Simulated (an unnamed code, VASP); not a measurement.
# ZrSe2 in two plane-wave programs, part 2 of 2

Aim: how closely do two programs agree when they are given the same cell, functional and k mesh? The cell is taken from a series of runs on this material, whose earlier steps may have relaxed, scaled, displaced or heated it; both programs get it as it stands.

VASP 6.6.1 and the unnamed code.

So far: The starting structure; VASP: relaxation of cell and atoms, LDA, pair 1; the unnamed code: relaxation of cell and atoms, LDA, pair 1; Differences.

## (5) VASP: relaxation of cell and atoms, LDA, pair 2

Level of this step: LDA; plane waves and PAW (Zr_sv, Se) (VASP).

The relaxed volume is the usual yardstick between codes: in a stiff, nearly cubic crystal its relative difference is about their pressure difference at one cell divided by the bulk modulus.

Contents of INCAR:

```
SYSTEM = ZrSe2
PREC = Accurate
ENCUT = 500
EDIFF = 1E-07
NELM = 120
ISMEAR = 1
SIGMA = 0.2
LREAL = .FALSE.
ALGO = Normal
GGA = CA
NBANDS = 18
LASPH = .TRUE.
LORBIT = 11
LWAVE = .FALSE.
LCHARG = .FALSE.
ISIF = 3
IBRION = 2
NSW = 80
EDIFFG = -0.005
GGA_COMPAT = .FALSE.
NELMIN = 4
KPAR = 2
```

Contents of POSCAR:

```
ZrSe2
1.0
    3.6934310000      0.0000000000      0.0000000000
   -1.8467160000      3.1986050000      0.0000000000
    0.0000000000      0.0000000000      5.9517660000
Zr Se
1 2
Direct
    0.0000000000      0.0000000000      0.0000000000
    0.3333335278      0.6666668751      0.2661062280
    0.6666668993      0.3333334375      0.7338937720
```

Contents of KPOINTS:

```
Automatic mesh
0
Gamma
15 15 8
0 0 0
```

The projector-augmented-wave data sets are Zr_sv and Se (LDA family, release 64).

Started as:

```sh
$ mpirun -np 2 vasp_std
```

Numbers of over 12 decimals in the logs are rounded to 6 here.

The program printed:

```text
[... set-up lines as in an earlier step ...]
 entering main loop
       N       E                     dE             d eps       ncg     rms          rms(c)
DAV:   1     0.159542304485E+03    0.15954E+03   -0.11551E+04  6912   0.119E+03
DAV:   2    -0.138396848752E+02   -0.17338E+03   -0.16999E+03  8940   0.279E+02
DAV:   3    -0.228611884839E+02   -0.90215E+01   -0.89663E+01 10980   0.576E+01
DAV:   4    -0.231186927613E+02   -0.25750E+00   -0.25721E+00  9892   0.794E+00
[...]
DAV:  12    -0.216575379567E+02   -0.29075E-06   -0.84649E-06 10804   0.209E-02    0.495E-03
DAV:  13    -0.216575378330E+02    0.12365E-06   -0.84916E-07  8286   0.596E-03    0.259E-03
DAV:  14    -0.216575378531E+02   -0.20111E-07   -0.92051E-08  4608   0.203E-03
   1 F= -.21657538E+02 E0= -.21658199E+02  d E =-.216575E+02
[...]
N       E                     dE             d eps       ncg     rms          rms(c)
DAV:   1    -0.216611332167E+02   -0.35954E-02   -0.12009E-01  7748   0.289E+00    0.620E-01
[...]
DAV:   7    -0.216574335573E+02   -0.33812E-07   -0.12140E-06  7960   0.808E-03    0.210E-03
DAV:   8    -0.216574335614E+02   -0.40154E-08   -0.67821E-08  4802   0.236E-03
   2 F= -.21657434E+02 E0= -.21658102E+02  d E =0.104292E-03
 trial-energy change:    0.000104  1 .order    0.000104   -0.000740    0.000948
 step:   0.4385(harm=  0.4385)  dis= 0.00080  next Energy=   -21.657700 (dE=-0.162E-03)
[...]
N       E                     dE             d eps       ncg     rms          rms(c)
DAV:   1    -0.216588745852E+02   -0.14410E-02   -0.37976E-02  7716   0.162E+00    0.350E-01
DAV:   2    -0.216579177159E+02    0.95687E-03   -0.28737E-03  7644   0.473E-01    0.111E-01
DAV:   3    -0.216576750754E+02    0.24264E-03   -0.92242E-04  9664   0.180E-01    0.318E-02
DAV:   4    -0.216576851445E+02   -0.10069E-04   -0.77564E-05 12000   0.488E-02    0.287E-02
DAV:   5    -0.216576945215E+02   -0.93770E-05   -0.87179E-06 11992   0.164E-02    0.137E-02
DAV:   6    -0.216576995479E+02   -0.50264E-05   -0.15345E-05 11974   0.199E-02    0.215E-03
DAV:   7    -0.216576995600E+02   -0.12142E-07   -0.36244E-07  7762   0.447E-03
   3 F= -.21657700E+02 E0= -.21658364E+02  d E =-.161707E-03
[...]
reached required accuracy - stopping structural energy minimisation
```

OUTCAR, selected parts (step 5):

```text
  Total       -0.0011075     -0.0011075     -0.0054445      0.0000000     -0.0000000      0.0000000
  in kB       -0.0251770     -0.0251770     -0.1237682      0.0000000     -0.0000000      0.0000000
  external PRESSURE =      -0.0580407 kB  Pullay stress =       0.0000000 kB

 POSITION                                       TOTAL-FORCE (eV/Angst)
 -----------------------------------------------------------------------------------
      0.00000      0.00000      5.95667        -0.000000     -0.000000      0.000000
     -0.00000      2.13405      1.58591        -0.000000      0.000000      0.002144
      1.84814      1.06702      4.37076         0.000000     -0.000000     -0.002144
 -----------------------------------------------------------------------------------
    total drift:                               -0.000368     -0.000368     -0.000000

  FREE ENERGIE OF THE ION-ELECTRON SYSTEM (eV)
  ---------------------------------------------------
  free  energy   TOTEN  =       -21.6576995600 eV

  energy  without entropy=      -21.6596933558  energy(sigma->0) =      -21.65836416

[... 2 parts as in an earlier step ...]

[... 2 further parts left out ...]
[key lines of the parts left out:]
E-fermi :   5.2858
```

## (6) the unnamed code: relaxation of cell and atoms, LDA, pair 2

The same cell, functional (in two slightly different forms), mesh and smearing now go to the unnamed code, which takes its cutoff from its data sets.

The cell is taken from a series of runs on this material, whose earlier steps may have relaxed, scaled, displaced or heated it; both programs get it as it stands.

Contents of input.yaml:

```yaml
crystal:
  lattice:
    - [3.6934312954, 0.0, 0.0]
    - [-1.8467156477, 3.1986053289, 0.0]
    - [0.0, 0.0, 5.9517656245]
  atoms:
    - { symbol: Zr, position: [0.0, 0.0, 0.0] }
    - { symbol: Se, position: [0.3333333333, 0.6666666667, 0.2661062545] }
    - { symbol: Se, position: [0.6666666667, 0.3333333333, 0.7338937455] }
kpoints:
  mp_grid: { grid: [15, 15, 8] }
hamiltonian:
  xc: lda
scf:
  occupations: { method: methfessel_paxton, width: 0.2 }
output:
  forces: true
  stress: true
  eigenvalues: true
relax:
  adjacent_minimum: "off"
  f_tol: 0.001
  max_steps: 60
  cell: { stress_tol: 0.01 }
```

Started as:

```sh
$ dft run input.yaml --threads 8 --pin off --max-ram 14336MiB --backend cpu --events-out ev --progress --plain --runs-dir out
```

The program printed:

```text
[...]
Crystal: 3 atoms, lattice volume = 70.313 Å³
Basis set: ecut = 420 eV, 1387 PW (Γ)
Bands: 27, of which v1, the nominal top of the filled ones, is band 22 counted from 1 (21 counted from 0)
Symmetry: 12 space group operations
[...]
k-points: 192 of 1800
[...]
--- Relaxed structure (3 steps of the walk, 2 accepted, 1 SCFs on fresh bases) ---
[...]
cell:  # Å, volume = 70.3416 Å³
    - [3.693733, 0.0, 1.5265390206122453e-19]
    - [-1.846866, 3.198866, 0]
    - [2.459935420681296e-19, 0, 5.953199]
  atoms:
    - { symbol: Zr, position: [0.0, 0.0, 0.0] }
    - { symbol: Se, position: [0.333333, 0.666667, 0.265984] }
    - { symbol: Se, position: [0.666667, 0.333333, 0.734016] }
[key lines of the parts left out:]
SCF converged after 4 iterations
Free energy (F): -14848.036486 eV
Fermi energy:    9.981194 eV
P = ⅓ Tr σ = 0.0017 GPa (0.017 kbar)
```

The job ended after 17 s (8 threads of Intel Xeon at 2.70GHz, shared host; peak memory 0.7 GiB).

## (7) Side by side

What differs besides the data sets and the points named for the pairs above, as far as they apply: the data sets hold 44 valence electrons in the unnamed code (on its default PAW (the set named soft_2) files) and 24 in VASP. Total energies have different zeros and are not compared.

Compared:

| quantity | unnamed code | VASP | difference |
| --- | --- | --- | --- |
| volume (Å³) | 70.34 | 70.48 | -0.20 % |
| edge a after relaxation, in the typed setting (Å) | 3.694 | 3.696 | -0.07 % |
| edge c after relaxation, in the typed setting (Å) | 5.953 | 5.957 | -0.06 % |

## (8) Summary of results

* difference in volume (relaxation of cell and atoms, LDA, pair 1): -0.21 %
* difference in volume (relaxation of cell and atoms, LDA, pair 2): -0.20 %

**Reading.** The difference in volume is -0.21 % (relaxation of cell and atoms, LDA, pair 1), within the 1.2 % picked in this series as the mark of a large difference, as far as the stopping tolerances let one tell. The data sets hold unlike numbers of valence electrons (44 in the unnamed code and 24 in VASP), so part of the differences may come from the potentials. Such differences can come from data sets, numerical settings and the points named under the comparisons, not from the functional's error against experiment.

[Lines on the potential files, build, host, timing and source positions are cut from VASP's logs without a mark.]

[Logs are printed without paths, hosts, clocks, repeated set-up lines and the standing remarks that a program may print on its own settings, such as how far it seeks lower states.]

[Hosts, paths, dates, database ids (printed as entryN), source tags and the programs' standing remarks are cut or masked in the printed files.]

[VASP runs that did not converge can be left out without a line of their own.]
